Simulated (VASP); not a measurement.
# Li2MnOF3 (C2) in VASP: electric field gradients with PBEsol+U

Aim: the electric field gradients of Li2MnOF3 with PBEsol+U.

Program: VASP 6.6.1. These are calculated values, not measurements. Logs are shortened: lines on timing, memory, paths and dates and some standing lists are left out, and cuts for length are marked.

### Step 1. The cell of the first run

It takes space group C2 (No. 5, monoclinic). The conventional cell has a = 9.847 Å, b = 5.826 Å, c = 5.275 Å, α = 90.00°, β = 90.75°, γ = 90.00°. Within 2.5 Å of Mn (site symmetry 2) lie 2 O at 1.87 Å and 4 F at 2.04 to 2.09 Å. Within 2.5 Å of Mn (site symmetry 2) lie 2 O at 1.87 Å and 4 F at 1.98 to 2.23 Å. F (site symmetry 1) has 2 Li at 1.93 to 2.27 Å and 2 Mn at 2.09 to 2.23 Å within 2.6 Å. Within 2.5 Å of F (site symmetry 1) lie 3 Li at 1.90 to 2.07 Å and 1 Mn at 2.04 Å. Within 2.5 Å of F (site symmetry 1) lie 3 Li at 1.91 to 2.45 Å and 1 Mn at 1.98 Å. O (site symmetry 1) has 2 Mn at 1.87 Å and 1 Li at 1.93 Å within 2.5 Å. Within 2.6 Å of Li (site symmetry 1) lie 5 F at 1.93 to 2.27 Å. Within 2.5 Å of Li (site symmetry 1) lie 3 F at 1.90 to 2.45 Å and 1 O at 1.93 Å.

### Step 2. Electric field gradients, PBEsol+U, collinear spin, antiferromagnetic start

The input, INCAR:

```
SYSTEM = Li2MnOF3
PREC = Accurate ; ENCUT = 520
EDIFF = 1E-8 ; ISMEAR = -1
SIGMA = 0.02 ; LREAL = .FALSE.
LASPH = .TRUE. ; NELM = 150
ALGO = Normal ; ISIF = 2
LWAVE = .FALSE. ; LCHARG = .FALSE.
ISPIN = 2 ; MAGMOM = -3.3 3.4 0 0 0 0 0 0 0 0 0 0 0 0
LORBIT = 11 ; LMAXMIX = 4
LDAU = .TRUE. ; LDAUTYPE = 2
LDAUL = 2 -1 -1 -1 ; LDAUU = 3.9 0 0 0
LDAUJ = 0 0 0 0 ; LDAUPRINT = 1
GGA = PS ; LEFG = .TRUE.
NBANDS = 63 ; KPAR = 4
```

The input, KPOINTS:

```
regular mesh
0
G
  5 5 5
  0 0 0
```

The input, POSCAR:

```
Li2MnOF3
1.0
    4.9234981309     -2.9130575000      0.0000000000
    4.9234981309      2.9130575000      0.0000000000
   -0.0694030457      0.0000000000      5.2741479027
Mn F O Li
2 6 2 4
Direct
    0.3711202632      0.6288797368      0.0000000000
    0.6121796878      0.3878203122      0.5000000000
    0.4786962547      0.2547946196      0.8382925267
    0.7452053804      0.5213037453      0.1617074733
    1.0028539802      0.7142432695      0.8665684209
    0.2857567305     -0.0028539802      0.1334315791
    0.7253873384      0.0222609406      0.3725745148
    0.9777390594      0.2746126616      0.6274254852
    0.2975829770      0.5176107805      0.3077695769
    0.4823892195      0.7024170230      0.6922304231
    0.0693502108      0.3397286492      0.9696208576
    0.6602713508      0.9306497892      0.0303791424
    0.3131816423      0.0217125950      0.4901400644
    0.9782874050      0.6868183577      0.5098599356
```

Potentials or basis: VASP PAW PBE potentials, release 64 (Mn_pv, F, O, Li_sv).

Run with:

```console
$ cat potpaw_PBE.64/Mn_pv/POTCAR potpaw_PBE.64/F/POTCAR potpaw_PBE.64/O/POTCAR potpaw_PBE.64/Li_sv/POTCAR > POTCAR
$ mpirun -np 4 vasp_std > vasp.out
```

OUTCAR:

```text
SYSTEM = Li2MnOF3
   PREC = Accurate
   ENCUT = 520
   EDIFF = 1E-8
   ISMEAR = -1
   LREAL = .FALSE.
   LASPH = .TRUE.
   NELM = 150
   ISIF = 2
   ISPIN = 2
   LORBIT = 11
   GGA = PS

 ion  position               nearest neighbor table
   1  0.371  0.629  0.000-   9 1.87  10 1.87   5 2.04   6 2.04   3 2.09   4 2.09   2 2.99   2 2.99

   2  0.612  0.388  0.500-   9 1.87  10 1.87   7 1.98   8 1.98   3 2.23   4 2.23   1 2.99   1 2.99

   3  0.479  0.255  0.838-  12 1.93   1 2.09   2 2.23
   4  0.745  0.521  0.162-  11 1.93   1 2.09   2 2.23
   5  0.003  0.714  0.867-  14 1.90  12 1.95   1 2.04  11 2.07
   6  0.286  0.997  0.133-  13 1.90  11 1.95   1 2.04  12 2.07
   7  0.725  0.022  0.373-  14 1.91  12 1.96   2 1.98
   8  0.978  0.275  0.627-  13 1.91  11 1.96   2 1.98
   9  0.298  0.518  0.308-   2 1.87   1 1.87  14 1.93
  10  0.482  0.702  0.692-   2 1.87   1 1.87  13 1.93
  11  0.069  0.340  0.970-   4 1.93   6 1.95   8 1.96   5 2.07
  12  0.660  0.931  0.030-   3 1.93   5 1.95   7 1.96   6 2.07
  13  0.313  0.022  0.490-   6 1.90   8 1.91  10 1.93
  14  0.978  0.687  0.510-   5 1.90   7 1.91   9 1.93

  LATTYP: Found a base centered monoclinic cell.
 ALAT       =     9.8469962618
 B/A-ratio  =     0.5916641832
 C/A-ratio  =     0.5356561924
 COS(beta)  =    -0.0131579620

  Lattice vectors:

 A1 = (   4.9234981309,  -2.9130575000,   0.0000000000)
 A2 = (   4.9234981309,   2.9130575000,   0.0000000000)
 A3 = (  -0.0694030457,   0.0000000000,   5.2741479027)

Analysis of symmetry for initial positions (statically):
=====================================================================
 Subroutine PRICEL returns:
 Original cell was already a primitive cell.

 Routine SETGRP: Setting up the symmetry group for a
 base centered monoclinic supercell.

 Subroutine GETGRP returns: Found  2 space group operations
 (whereof  2 operations were pure point group operations)
 out of a pool of  4 trial point group operations.

The static configuration has the point symmetry C_2 .

Analysis of symmetry for dynamics (positions and initial velocities):
=====================================================================
 Subroutine PRICEL returns:
 Original cell was already a primitive cell.

 Routine SETGRP: Setting up the symmetry group for a
 base centered monoclinic supercell.

 Subroutine GETGRP returns: Found  2 space group operations
 (whereof  2 operations were pure point group operations)
 out of a pool of  4 trial point group operations.

The dynamic configuration has the point symmetry C_2 .

Analysis of structural, dynamic, and magnetic symmetry:
=====================================================================
 Subroutine PRICEL returns:
 Original cell was already a primitive cell.

 Routine SETGRP: Setting up the symmetry group for a
 base centered monoclinic supercell.

 Subroutine GETGRP returns: Found  2 space group operations
 (whereof  2 operations were pure point group operations)
 out of a pool of  4 trial point group operations.

The overall configuration has the point symmetry C_2 .

 Subroutine INISYM returns: Found  2 space group operations
 (whereof  2 operations are pure point group operations),
 and found     1 'primitive' translations

----------------------------------------------------------------------------------------

                                     Primitive cell

  volume of cell :     151.2882

  direct lattice vectors                    reciprocal lattice vectors
     4.923498131 -2.913057500  0.000000000     0.101553811 -0.171640965  0.001336357
     4.923498131  2.913057500  0.000000000     0.101553811  0.171640965  0.001336357
    -0.069403046  0.000000000  5.274147903     0.000000000  0.000000000  0.189604087

  length of vectors
     5.720728786  5.720728786  5.274604524     0.199438169  0.199438169  0.189604087

[... 3174 lines left out ...]
  -------------------------------------------------------------------------------------
  Total       -2.4238871     -3.0608591     -2.6642030      0.0000000      0.0000000     -0.0320531
  in kB      -25.6695248    -32.4152058    -28.2145267      0.0000000      0.0000000     -0.3394497
  external PRESSURE =     -28.7664191 kB  Pullay stress =       0.0000000 kB

 VOLUME and BASIS-vectors are now :
 -----------------------------------------------------------------------------
  energy-cutoff  :      520.00
  volume of cell :      151.29
      direct lattice vectors                 reciprocal lattice vectors
     4.923498131 -2.913057500  0.000000000     0.101553811 -0.171640965  0.001336357
     4.923498131  2.913057500  0.000000000     0.101553811  0.171640965  0.001336357
    -0.069403046  0.000000000  5.274147903     0.000000000  0.000000000  0.189604087

 POSITION                                       TOTAL-FORCE (eV/Angst)
 -----------------------------------------------------------------------------------
      4.92350      0.75087      0.00000        -0.000000      0.038952      0.000000
      4.88880     -0.65357      2.63707        -0.000000     -0.061119      0.000000
      3.55316     -0.65224      4.42128         0.061521      0.023147     -0.044442
      6.22443     -0.65224      0.85287        -0.061521      0.023147      0.044442
      3.47048      2.07232      4.57041         0.041140     -0.035209      0.049547
      6.30711      2.07232      0.70374        -0.041140     -0.035209     -0.049547
      3.65519     -2.04825      1.96501         0.062417      0.028638      0.002600
      6.12241     -2.04825      3.30913        -0.062417      0.028638     -0.002600
      3.99224      0.64095      1.62322        -0.058726      0.000616      0.037297
      5.78535      0.64095      3.65093         0.058726      0.000616     -0.037297
      1.94680      0.78763      5.11392         0.018858     -0.002298      0.012986
      7.83079      0.78763      0.16022        -0.018858     -0.002298     -0.012986
      1.61483     -0.84907      2.58507         0.024437     -0.003810      0.009563
      8.16276     -0.84907      2.68908        -0.024437     -0.003810     -0.009563
 -----------------------------------------------------------------------------------
    total drift:                                0.000000     -0.002779     -0.000000

  FREE ENERGIE OF THE ION-ELECTRON SYSTEM (eV)
  ---------------------------------------------------
  free  energy   TOTEN  =       -80.3661728401 eV

  energy  without entropy=      -80.3661728401  energy(sigma->0) =      -80.36617284

 Electric field gradients (V/A^2)
---------------------------------------------------------------------
 ion       V_xx      V_yy      V_zz      V_xy      V_xz      V_yz
---------------------------------------------------------------------
   1       2.126    12.322   -14.448     0.000    14.788     0.000
   2      -1.858    -0.929     2.787     0.000     1.251    -0.000
   3       8.090    -4.310    -3.781    29.622     2.931    18.304
   4       8.090    -4.310    -3.781   -29.622     2.931   -18.304
   5       2.571    11.452   -14.023   -34.968    20.638   -14.981
   6       2.571    11.452   -14.023    34.968    20.638    14.981
   7       7.344    14.542   -21.886    52.049    18.316    20.121
   8       7.344    14.542   -21.886   -52.049    18.316   -20.121
   9     -12.209   -26.287    38.496   -31.474   -11.543   -49.611
  10     -12.209   -26.287    38.496    31.474   -11.543    49.611
  11       0.583    -0.516    -0.067    -0.176     0.194     0.186
  12       0.583    -0.516    -0.067     0.176     0.194    -0.186
  13       0.986    -0.458    -0.528    -0.147     0.562     0.582
  14       0.986    -0.458    -0.528     0.147     0.562    -0.582
---------------------------------------------------------------------

 Electric field gradients after diagonalization (V/A^2)
 (convention: |V_zz| > |V_xx| > |V_yy|)
----------------------------------------------------------------------
 ion       V_xx      V_yy      V_zz     asymmetry (V_yy - V_xx)/ V_zz
----------------------------------------------------------------------
   1      12.322    10.791   -23.113       0.066
   2      -2.173    -0.929     3.102       0.401
   3     -33.968    -3.137    37.105       0.831
   4     -33.968    -3.137    37.105       0.831
   5     -31.619   -20.115    51.734       0.222
   6     -31.619   -20.115    51.734       0.222
   7     -41.239   -29.839    71.078       0.160
   8     -41.239   -29.839    71.078       0.160
   9      65.694     6.003   -71.697       0.833
  10      65.694     6.003   -71.697       0.833
  11      -0.628    -0.022     0.649       0.932
  12      -0.628    -0.022     0.649       0.932
  13       1.173     0.025    -1.199       0.958
  14       1.173     0.025    -1.199       0.958
----------------------------------------------------------------------

           NMR quadrupolar parameters

 Cq : quadrupolar parameter    Cq=e*Q*V_zz/h
 eta: asymmetry parameters     (V_yy - V_xx)/ V_zz
 Q  : nuclear electric quadrupole moment in mb (millibarn)
----------------------------------------------------------------------
 ion       Cq(MHz)       eta       Q (mb)
----------------------------------------------------------------------
   1      -0.056       0.066       1.000
   2       0.008       0.401       1.000
   3       0.090       0.831       1.000
   4       0.090       0.831       1.000
   5       0.125       0.222       1.000
   6       0.125       0.222       1.000
   7       0.172       0.160       1.000
   8       0.172       0.160       1.000
   9      -0.173       0.833       1.000
  10      -0.173       0.833       1.000
  11       0.002       0.932       1.000
  12       0.002       0.932       1.000
  13      -0.003       0.958       1.000
  14      -0.003       0.958       1.000
----------------------------------------------------------------------

 total charge

# of ion       s       p       d       tot
------------------------------------------
    1        0.262   6.325   4.833  11.420
    2        0.286   6.303   4.836  11.425
    3        1.733   4.355   0.000   6.087
    4        1.733   4.355   0.000   6.087
    5        1.730   4.375   0.000   6.105
    6        1.730   4.375   0.000   6.105
    7        1.730   4.370   0.000   6.099
    8        1.730   4.370   0.000   6.099
    9        1.557   3.456   0.000   5.013
   10        1.557   3.456   0.000   5.013
   11        2.013   0.046   0.000   2.058
   12        2.013   0.046   0.000   2.058
   13        2.016   0.051   0.000   2.067
   14        2.016   0.051   0.000   2.067
--------------------------------------------------
tot         22.105  45.932   9.668  77.705

 magnetization (x)

# of ion       s       p       d       tot
------------------------------------------
    1       -0.013  -0.026  -3.778  -3.816
    2        0.030   0.023   3.785   3.838
    3        0.001   0.019   0.000   0.020
    4        0.001   0.019   0.000   0.020
    5       -0.002  -0.017   0.000  -0.019
    6       -0.002  -0.017   0.000  -0.019
    7        0.000   0.001   0.000   0.001
    8        0.000   0.001   0.000   0.001
    9       -0.000  -0.021   0.000  -0.021
   10       -0.000  -0.021   0.000  -0.021
   11        0.000   0.000   0.000   0.000
   12        0.000   0.000   0.000   0.000
   13       -0.000  -0.000   0.000  -0.000
   14       -0.000  -0.000   0.000  -0.000
--------------------------------------------------
tot          0.016  -0.039   0.008  -0.015
```

Wall time 4.1 min (4 MPI ranks of AMD EPYC 9R45 (Zen 5), shared host); peak memory 0.67 GiB.

Results:

```
Free energy                                           : -80.3662 eV
Largest force                                         : 0.079 eV/Å
Band gap on the k mesh                                : 1.85 eV, direct
Net moment                                            : 0.00 μB per cell
Site moments                                          : Mn -3.82, +3.84; F +0.02, -0.02, +0.00; O -0.02; Li +0.00, -0.00 μB
Valence electrons inside the program's atomic spheres : Mn 11.42, 11.43; F 6.09, 6.11, 6.10; O 5.01; Li 2.06, 2.07
```

Forces on the atoms (eV/Å):
```
Mn   0.000  0.039  0.000
Mn   0.000 -0.061  0.000
F    0.062  0.023 -0.044
F   -0.062  0.023  0.044
F    0.041 -0.035  0.050
F   -0.041 -0.035 -0.050
F    0.062  0.029  0.003
F   -0.062  0.029 -0.003
O   -0.059  0.001  0.037
O    0.059  0.001 -0.037
Li   0.019 -0.002  0.013
Li  -0.019 -0.002 -0.013
Li   0.024 -0.004  0.010
Li  -0.024 -0.004 -0.010
```

Levels at points of the mesh, in eV from the valence-band top:
Spin up:
```csv
k point,band 44,band 45,band 46,band 47,band 48,band 49
"(0.00, 0.00, 0.00)",-0.69,-0.50,-0.44,2.22,4.30,4.32
```
Spin down:
```csv
k point,band 42,band 43,band 44,band 45,band 46,band 47,band 48,band 49,band 50,band 51
"(0.00, 0.00, 0.00)",-1.57,-1.38,-1.07,-0.66,-0.05,2.07,4.29,4.35,4.42,4.75
```

Electric field gradients, principal values (V/Å²):
```tsv
atom	least	middle	greatest (by size)
1 Mn	10.791	12.322	-23.113
2 Mn	-0.929	-2.173	3.102
3 F	-3.137	-33.968	37.105
4 F	-3.137	-33.968	37.105
5 F	-20.115	-31.619	51.734
6 F	-20.115	-31.619	51.734
7 F	-29.839	-41.239	71.078
8 F	-29.839	-41.239	71.078
9 O	6.003	65.694	-71.697
10 O	6.003	65.694	-71.697
11 Li	-0.022	-0.628	0.649
12 Li	-0.022	-0.628	0.649
13 Li	0.025	1.173	-1.199
14 Li	0.025	1.173	-1.199
```

Eigenvalues of the final occupation matrices:
```tsv
site	spin	trace	eigenvalues
site 1 d	1	0.54	0.02 0.08 0.08 0.10 0.26
site 1 d	2	4.32	0.45 0.95 0.96 0.96 1.00
site 2 d	1	4.33	0.47 0.96 0.96 0.97 0.98
site 2 d	2	0.54	0.04 0.05 0.08 0.10 0.26
```

Caveat: the cutoff is under 1.25 times the usual one of these potentials, so pressure, stress and relaxed cells hold a basis-set (Pulay) error; without QUAD_EFG the Cq values of the log hold for a quadrupole moment of 1 mb, not for the nuclei; the PAW data sets were made with another functional, which shifts forces and pressure a little. A k mesh can miss the band edges.
